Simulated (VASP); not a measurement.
# SrIrO3 (Pm-3m) in VASP: further runs

The runs below take SrIrO3 through single point, with PBEsol.

Everything below comes from runs of VASP 6.6.1. Logs are shortened: lines on timing, memory, paths and dates and some standing lists are left out, and cuts for length are marked.

## (1) The structure

Symmetry: Pm-3m, No. 221, cubic system. Conventional cell: a = 3.916 Å, b = 3.916 Å, c = 3.916 Å, α = 90.00°, β = 90.00°, γ = 90.00°. Around Sr (site symmetry m-3m) lie 12 O at 2.77 Å. Around Ir (site symmetry m-3m) lie 6 O at 1.96 Å. O (site symmetry 4/mmm) has 2 Ir at 1.96 Å as nearest neighbours.

Measurements of this composition are mostly on another form, of space group No. 62.

## (2) Single point, PBEsol

Contents of INCAR:

```
  PREC = Accurate
  ENCUT = 520
  EDIFF = 1E-6
  ISMEAR = 0
  SIGMA = 0.05
  LREAL = False
  LASPH = True
  NELM = 60
  ALGO = Normal
  ISIF = 2
  LWAVE = False
  LCHARG = False
  GGA = PS
  NBANDS = 26
```

Contents of KPOINTS:

```
Automatic mesh
0
Gamma
  6 6 6
```

Contents of POSCAR:

```
SrIrO3
1.0
    3.9164322828      0.0000000000      0.0000000000
    0.0000000000      3.9164322828      0.0000000000
    0.0000000000      0.0000000000      3.9164322828
Sr Ir O
1 1 3
Direct
    0.0000000000      0.0000000000      0.0000000000
    0.5000000000      0.5000000000      0.5000000000
    0.5000000000      0.5000000000      0.0000000000
    0.5000000000      0.0000000000      0.5000000000
    0.0000000000      0.5000000000      0.5000000000
```

Potentials or basis: VASP PAW PBE potentials, release 64 (Sr_sv, Ir, O).

Command:

```sh
cat potpaw_PBE.64/Sr_sv/POTCAR potpaw_PBE.64/Ir/POTCAR potpaw_PBE.64/O/POTCAR > POTCAR
mpirun -np 1 vasp_std > vasp.out
```

OUTCAR:

```text
PREC = Accurate
   ENCUT = 520
   EDIFF = 1E-6
   ISMEAR = 0
   LREAL = False
   LASPH = True
   NELM = 60
   ISIF = 2
   GGA = PS

 ion  position               nearest neighbor table
   1  0.000  0.000  0.000-   3 2.77   4 2.77   5 2.77   4 2.77   5 2.77   3 2.77   5 2.77   5 2.77
                             3 2.77   4 2.77   4 2.77   3 2.77   2 3.39   2 3.39   2 3.39   2 3.39
   2  0.500  0.500  0.500-   3 1.96   4 1.96   5 1.96   3 1.96   4 1.96   5 1.96   1 3.39   1 3.39
                             1 3.39   1 3.39   1 3.39   1 3.39   1 3.39   1 3.39
   3  0.500  0.500  0.000-   2 1.96   2 1.96   1 2.77   1 2.77   1 2.77   1 2.77
   4  0.500  0.000  0.500-   2 1.96   2 1.96   1 2.77   1 2.77   1 2.77   1 2.77
   5  0.000  0.500  0.500-   2 1.96   2 1.96   1 2.77   1 2.77   1 2.77   1 2.77

  LATTYP: Found a simple cubic cell.
 ALAT       =     3.9164322828

  Lattice vectors:

 A1 = (   3.9164322828,   0.0000000000,   0.0000000000)
 A2 = (   0.0000000000,   3.9164322828,   0.0000000000)
 A3 = (   0.0000000000,   0.0000000000,   3.9164322828)

Analysis of symmetry for initial positions (statically):
=====================================================================
 Subroutine PRICEL returns:
 Original cell was already a primitive cell.

 Routine SETGRP: Setting up the symmetry group for a
 simple cubic supercell.

 Subroutine GETGRP returns: Found 48 space group operations
 (whereof 48 operations were pure point group operations)
 out of a pool of 48 trial point group operations.

The static configuration has the point symmetry O_h .

Analysis of symmetry for dynamics (positions and initial velocities):
=====================================================================
 Subroutine PRICEL returns:
 Original cell was already a primitive cell.

 Routine SETGRP: Setting up the symmetry group for a
 simple cubic supercell.

 Subroutine GETGRP returns: Found 48 space group operations
 (whereof 48 operations were pure point group operations)
 out of a pool of 48 trial point group operations.

The dynamic configuration has the point symmetry O_h .

 Subroutine INISYM returns: Found 48 space group operations
 (whereof 48 operations are pure point group operations),
 and found     1 'primitive' translations

----------------------------------------------------------------------------------------

                                     Primitive cell

  volume of cell :      60.0720

  direct lattice vectors                    reciprocal lattice vectors
     3.916432283  0.000000000  0.000000000     0.255334429  0.000000000  0.000000000
     0.000000000  3.916432283  0.000000000     0.000000000  0.255334429  0.000000000
     0.000000000  0.000000000  3.916432283     0.000000000  0.000000000  0.255334429

  length of vectors
     3.916432283  3.916432283  3.916432283     0.255334429  0.255334429  0.255334429

  position of ions in fractional coordinates (direct lattice)
     0.000000000  0.000000000  0.000000000
     0.500000000  0.500000000  0.500000000
     0.500000000  0.500000000  0.000000000
     0.500000000  0.000000000  0.500000000
     0.000000000  0.500000000  0.500000000

  ion indices of the primitive-cell ions
   primitive index   ion index
                 1           1
                 2           2
                 3           3
                 4           4
                 5           5

----------------------------------------------------------------------------------------

 KPOINTS: Automatic mesh

Automatic generation of k-mesh.
 Grid dimensions read from file:
 generate k-points for:    6    6    6

 Generating k-lattice:

  Cartesian coordinates                     Fractional coordinates (reciprocal lattice)
     0.042555738  0.000000000  0.000000000     0.166666667  0.000000000  0.000000000
     0.000000000  0.042555738  0.000000000     0.000000000  0.166666667  0.000000000
     0.000000000  0.000000000  0.042555738     0.000000000  0.000000000  0.166666667

  Length of vectors
     0.042555738  0.042555738  0.042555738

  Shift w.r.t. Gamma in fractional coordinates (k-lattice)
     0.000000000  0.000000000  0.000000000

 Subroutine IBZKPT returns following result:
 ===========================================

 Found     20 irreducible k-points:

 Following reciprocal coordinates:
            Coordinates               Weight
  0.000000  0.000000  0.000000      1.000000
  0.166667  0.000000  0.000000      6.000000
  0.333333  0.000000  0.000000      6.000000
  0.500000  0.000000  0.000000      3.000000
  0.166667  0.166667  0.000000     12.000000
  0.333333  0.166667  0.000000     24.000000
[... 12 lines left out ...]
  0.500000  0.500000  0.333333      6.000000
  0.500000  0.500000  0.500000      1.000000
   k-points           NKPTS =     20   k-points in BZ     NKDIM =     20   number of bands    NBANDS=     26
   number of dos      NEDOS =    301   number of ions     NIONS =      5
   total plane-waves  NPLWV =  27000
[... 71 lines left out ...]

 k-point     1 :       0.0000    0.0000    0.0000
  band No.  band energies     occupation
      1     -28.6808      2.00000
      2     -14.3998      2.00000
      3     -13.3348      2.00000
      4     -13.3348      2.00000
      5     -10.7046      2.00000
      6     -10.7046      2.00000
[... 18 lines left out ...]
     25      12.3148      0.00000
     26      12.3148      0.00000

 k-point     2 :       0.1667    0.0000    0.0000
  band No.  band energies     occupation
      1     -28.6747      2.00000
      2     -14.3725      2.00000
      3     -13.3258      2.00000
      4     -13.2796      2.00000
      5     -10.6927      2.00000
      6     -10.6927      2.00000
[... 18 lines left out ...]
     25      12.1980      0.00000
     26      12.5586      0.00000

 k-point     3 :       0.3333    0.0000    0.0000
  band No.  band energies     occupation
      1     -28.6624      2.00000
      2     -14.4057      2.00000
      3     -13.3075      2.00000
      4     -13.0159      2.00000
      5     -10.6688      2.00000
      6     -10.6688      2.00000
[... 18 lines left out ...]
     25      11.9775      0.00000
     26      13.0054      0.00000

 k-point     4 :       0.5000    0.0000    0.0000
  band No.  band energies     occupation
      1     -28.6562      2.00000
      2     -14.4504      2.00000
      3     -13.2984      2.00000
      4     -12.8177      2.00000
      5     -10.6567      2.00000
      6     -10.6567      2.00000
[... 18 lines left out ...]
     25      13.1960      0.00000
     26      13.1960      0.00000

 k-point     5 :       0.1667    0.1667    0.0000
  band No.  band energies     occupation
      1     -28.6689      2.00000
      2     -14.3075      2.00000
      3     -13.2880      2.00000
      4     -13.2767      2.00000
      5     -10.6798      2.00000
      6     -10.6504      2.00000
[... 18 lines left out ...]
     25      12.3676      0.00000
     26      12.5821      0.00000

 k-point     6 :       0.3333    0.1667    0.0000
  band No.  band energies     occupation
      1     -28.6572      2.00000
      2     -14.2697      2.00000
      3     -13.2609      2.00000
      4     -13.0733      2.00000
      5     -10.6536      2.00000
      6     -10.6117      2.00000
[... 311 lines left out ...]
 k-point    17 :       0.3333    0.3333    0.3333
  band No.  band energies     occupation
      1     -28.6322      2.00000
      2     -13.4870      2.00000
      3     -13.0013      2.00000
      4     -13.0013      2.00000
      5     -10.7995      2.00000
      6     -10.7995      2.00000
[... 18 lines left out ...]
     25      12.9294      0.00000
     26      12.9294      0.00000

 k-point    18 :       0.5000    0.3333    0.3333
  band No.  band energies     occupation
      1     -28.6273      2.00000
      2     -13.3222      2.00000
      3     -12.9340      2.00000
      4     -12.9265      2.00000
      5     -10.9057      2.00000
      6     -10.7305      2.00000
[... 18 lines left out ...]
     25      12.8261      0.00000
     26      13.4903      0.00000

 k-point    19 :       0.5000    0.5000    0.3333
  band No.  band energies     occupation
      1     -28.6226      2.00000
      2     -13.0449      2.00000
      3     -12.8891      2.00000
      4     -12.8891      2.00000
      5     -10.8928      2.00000
      6     -10.8305      2.00000
[... 18 lines left out ...]
     25      13.0801      0.00000
     26      13.7539      0.00000

 k-point    20 :       0.5000    0.5000    0.5000
  band No.  band energies     occupation
      1     -28.6180      2.00000
      2     -12.7820      2.00000
      3     -12.7820      2.00000
      4     -12.7820      2.00000
      5     -10.9869      2.00000
      6     -10.9869      2.00000
[... 18 lines left out ...]
     25      13.6294      0.00000
     26      13.6348      0.00000

------------------------ aborting loop because EDIFF is reached ----------------------------------------

  FORCE on cell =-STRESS in cart. coord.  units (eV):
  Direction    XX          YY          ZZ          XY          YZ          ZX
  --------------------------------------------------------------------------------------
  -------------------------------------------------------------------------------------
  Total        2.3177588      2.3177588      2.3177588     -0.0000000     -0.0000000     -0.0000000
  in kB       61.8168629     61.8168629     61.8168629     -0.0000000     -0.0000000     -0.0000000
  external PRESSURE =      61.8168629 kB  Pullay stress =       0.0000000 kB

 VOLUME and BASIS-vectors are now :
 -----------------------------------------------------------------------------
  energy-cutoff  :      520.00
  volume of cell :       60.07
      direct lattice vectors                 reciprocal lattice vectors
     3.916432283  0.000000000  0.000000000     0.255334429  0.000000000  0.000000000
     0.000000000  3.916432283  0.000000000     0.000000000  0.255334429  0.000000000
     0.000000000  0.000000000  3.916432283     0.000000000  0.000000000  0.255334429

 POSITION                                       TOTAL-FORCE (eV/Angst)
 -----------------------------------------------------------------------------------
      0.00000      0.00000      0.00000         0.000000      0.000000      0.000000
      1.95822      1.95822      1.95822         0.000000      0.000000      0.000000
      1.95822      1.95822      0.00000         0.000000      0.000000      0.000000
      1.95822      0.00000      1.95822         0.000000      0.000000      0.000000
      0.00000      1.95822      1.95822         0.000000      0.000000      0.000000
 -----------------------------------------------------------------------------------
    total drift:                                0.000000      0.000000     -0.000000

  FREE ENERGIE OF THE ION-ELECTRON SYSTEM (eV)
  ---------------------------------------------------
  free  energy   TOTEN  =       -34.9474148160 eV

  energy  without entropy=      -34.9386542854  energy(sigma->0) =      -34.94303455
```

Wall time 25 s (1 thread of Intel Xeon Platinum 8488C (Sapphire Rapids), shared host); peak memory 0.19 GiB.

What came out:

```yaml
Free_energy: -34.9474 eV
Pressure: 6.2 GPa
Band_gap_on_the_k_mesh: none (metal or under the smearing width)
```

Caveat: the PAW data sets were made with another functional, which shifts forces and pressure a little; an odd number of electrons without spin polarisation forces a metal; a magnetic or distorted state may lie lower. Spin-orbit coupling is left out, which matters for the levels of Ir.

## (3) Single point, PBEsol

This run uses another cell than the first one, of 12.27 Å³/atom, 1.021 times its volume.

Contents of INCAR:

```
SYSTEM = SrIrO3
PREC = Accurate
ENCUT = 520
EDIFF = 1E-6
ISMEAR = 0
SIGMA = 0.05
LREAL = .FALSE.
LASPH = .TRUE.
NELM = 100
ALGO = Normal
ISIF = 2
LWAVE = .FALSE.
LCHARG = .TRUE.
GGA = PS
LELF = .TRUE.
LVHAR = .TRUE.
NBANDS = 26
```

Contents of KPOINTS:

```
Automatic mesh
0
G
  6 6 6
  0 0 0
```

POSCAR: that of step 2 with these lines changed.

```diff
@@ -2,5 +2,5 @@
 1.0
-    3.9164322828      0.0000000000      0.0000000000
-    0.0000000000      3.9164322828      0.0000000000
-    0.0000000000      0.0000000000      3.9164322828
+    3.9440137005      0.0000000000      0.0000000000
+    0.0000000000      3.9440137005      0.0000000000
+    0.0000000000      0.0000000000      3.9440137005
 Sr Ir O
```

Potentials or basis: VASP PAW PBE potentials, release 64 (Sr_sv, Ir, O).

Command:

```sh
cat potpaw_PBE.64/Sr_sv/POTCAR potpaw_PBE.64/Ir/POTCAR potpaw_PBE.64/O/POTCAR > POTCAR
mpirun -np 1 vasp_std > vasp.out
```

Wall time 25 s (1 thread of Intel Xeon Platinum 8488C (Sapphire Rapids), shared host); peak memory 0.18 GiB.

The run converged. Its results:

* Free energy: -34.9799 eV
* Pressure: 1.6 GPa
* Band gap on the k mesh: none (metal or under the smearing width)

Levels at points of the mesh, in eV from the Fermi level:
```csv
k point,band 17,band 18,band 19,band 20,band 21,band 22
"(0.00, 0.00, 0.00)",-2.80,-2.80,-2.80,-0.30,-0.30,3.47
"(0.50, 0.00, 0.00)",-3.18,-0.29,-0.06,-0.06,2.54,5.31
"(0.50, 0.50, 0.00)",-0.14,-0.14,0.31,0.97,5.83,6.14
"(0.50, 0.50, 0.50)",0.66,0.66,0.66,4.78,4.78,4.78
```

Caveat: the PAW data sets were made with another functional, which shifts forces and pressure a little; an odd number of electrons without spin polarisation forces a metal; a magnetic or distorted state may lie lower. Spin-orbit coupling is left out, which matters for the levels of Ir.

## (4) Single point, PBEsol

This run uses another cell than the first one, of 12.53 Å³/atom, 1.043 times its volume.

Contents of INCAR:

```
PREC = Accurate
ENCUT = 520
EDIFF = 1E-6
ISMEAR = 0
SIGMA = 0.05
LREAL = F
LASPH = T
NELM = 80
ALGO = Normal
ISIF = 2
LWAVE = F
LCHARG = F
GGA = PS
NBANDS = 26
```

Contents of KPOINTS:

```
Automatic mesh
0
Gamma
  6 6 6
```

POSCAR: that of step 3 with these lines changed.

```diff
@@ -2,5 +2,5 @@
 1.0
-    3.9440137005      0.0000000000      0.0000000000
-    0.0000000000      3.9440137005      0.0000000000
-    0.0000000000      0.0000000000      3.9440137005
+    3.9712146546      0.0000000000      0.0000000000
+    0.0000000000      3.9712146546      0.0000000000
+    0.0000000000      0.0000000000      3.9712146546
 Sr Ir O
```

Command:

```sh
cat potpaw_PBE.64/Sr_sv/POTCAR potpaw_PBE.64/Ir/POTCAR potpaw_PBE.64/O/POTCAR > POTCAR
mpirun -np 1 vasp_std > vasp.out
```

It took 21 s on 1 thread of Intel Xeon Platinum 8488C (Sapphire Rapids), shared host; peak memory 0.18 GiB.

The run converged. Its results:

```yaml
Free_energy: -34.9781 eV
Pressure: -2.4 GPa
Band_gap_on_the_k_mesh: none (metal or under the smearing width)
```

Levels at points of the mesh, in eV from the Fermi level:
```tsv
k point	band 15	band 16	band 17	band 18	band 19	band 20	band 21	band 22	band 23	band 24
(0.00, 0.00, 0.00)	-3.10	-3.10	-2.70	-2.70	-2.70	-0.36	-0.36	3.42	3.54	3.54
(0.50, 0.00, 0.00)	-3.25	-3.07	-3.07	-0.34	-0.05	-0.05	2.40	5.32	5.34	6.09
(0.50, 0.50, 0.00)	-3.54	-2.05	-0.13	-0.13	0.30	0.87	5.82	5.96	6.27	7.55
(0.50, 0.50, 0.50)	-1.97	-1.97	0.63	0.63	0.63	4.79	4.79	4.79	5.96	5.96
```

Caveat: the PAW data sets were made with another functional, which shifts forces and pressure a little; an odd number of electrons without spin polarisation forces a metal; a magnetic or distorted state may lie lower.

## (5) Single point, PBEsol

This run uses another cell than the first one, of 12.78 Å³/atom, 1.064 times its volume.

Contents of INCAR:

```
SYSTEM = SrIrO3
PREC     = Accurate       ! precision mode
ENCUT    = 520            ! plane-wave cutoff, eV
EDIFF    = 1E-7           ! SCF threshold, eV
ISMEAR   = 0              ! smearing method
SIGMA    = 0.05           ! smearing width, eV
LREAL    = .FALSE.        ! projectors in reciprocal space
LASPH    = .TRUE.         ! aspherical terms in the spheres
NELM     = 80             ! most SCF steps
ALGO     = Normal         ! electronic algorithm
ISIF     = 2              ! what is computed and relaxed
LWAVE    = .FALSE.        ! write WAVECAR
LCHARG   = .FALSE.        ! write CHGCAR
GGA      = PS             ! functional
NBANDS   = 26             ! bands
```

Contents of KPOINTS:

```
regular mesh
0
G
  6 6 6
  0 0 0
```

POSCAR: that of step 4 with these lines changed.

```diff
@@ -2,5 +2,5 @@
 1.0
-    3.9712146546      0.0000000000      0.0000000000
-    0.0000000000      3.9712146546      0.0000000000
-    0.0000000000      0.0000000000      3.9712146546
+    3.9980480000      0.0000000000      0.0000000000
+    0.0000000000      3.9980480000      0.0000000000
+    0.0000000000      0.0000000000      3.9980480000
 Sr Ir O
```

Command:

```sh
cat potpaw_PBE.64/Sr_sv/POTCAR potpaw_PBE.64/Ir/POTCAR potpaw_PBE.64/O/POTCAR > POTCAR
mpirun -np 1 vasp_std > vasp.out
```

Wall time 24 s (1 thread of Intel Xeon Platinum 8488C (Sapphire Rapids), shared host); peak memory 0.18 GiB.

Results (log left out):

| Item | Value |
| --- | --- |
| Free energy | -34.9458 eV |
| Pressure | -6.0 GPa |
| Band gap on the k mesh | none (metal or under the smearing width) |

Levels at points of the mesh, in eV from the Fermi level:
```csv
k point,band 15,band 16,band 17,band 18,band 19,band 20,band 21,band 22,band 23,band 24
"(0.00, 0.00, 0.00)",-2.98,-2.98,-2.61,-2.61,-2.61,-0.41,-0.41,3.31,3.60,3.60
"(0.50, 0.00, 0.00)",-3.17,-2.96,-2.96,-0.40,-0.05,-0.05,2.27,5.32,5.33,6.11
"(0.50, 0.50, 0.00)",-3.44,-1.96,-0.12,-0.12,0.29,0.78,5.78,5.80,6.26,7.50
"(0.50, 0.50, 0.50)",-1.89,-1.89,0.61,0.61,0.61,4.80,4.80,4.80,5.78,5.78
```

Caveat: the PAW data sets were made with another functional, which shifts forces and pressure a little; an odd number of electrons without spin polarisation forces a metal; a magnetic or distorted state may lie lower. The run has no spin-orbit coupling, so splittings on Ir are missing.

## (6) The runs side by side

```csv
cell,gap on the mesh (eV),pressure (GPa)
"Pm-3m, 12.01 Å³/atom",none,6.2
"Pm-3m, 12.27 Å³/atom",none,1.6
"Pm-3m, 12.53 Å³/atom",none,-2.4
"Pm-3m, 12.78 Å³/atom",none,-6.0
```

Alike in all rows: task single point; level PBEsol; potentials or basis VASP PAW PBE potentials, release 64 (Sr_sv, Ir, O); no spin polarisation; k mesh 6 × 6 × 6; cutoff (eV) 520; smearing gaussian 0.05 eV.

Every run on the cell as given and a fine mesh finds a metal.

Caveats: the PAW data sets were made with another functional, which shifts forces and pressure a little; an odd number of electrons without spin polarisation forces a metal; a magnetic or distorted state may lie lower.

Total energies depend on the potentials used, so only differences within one code and one set of settings carry meaning.
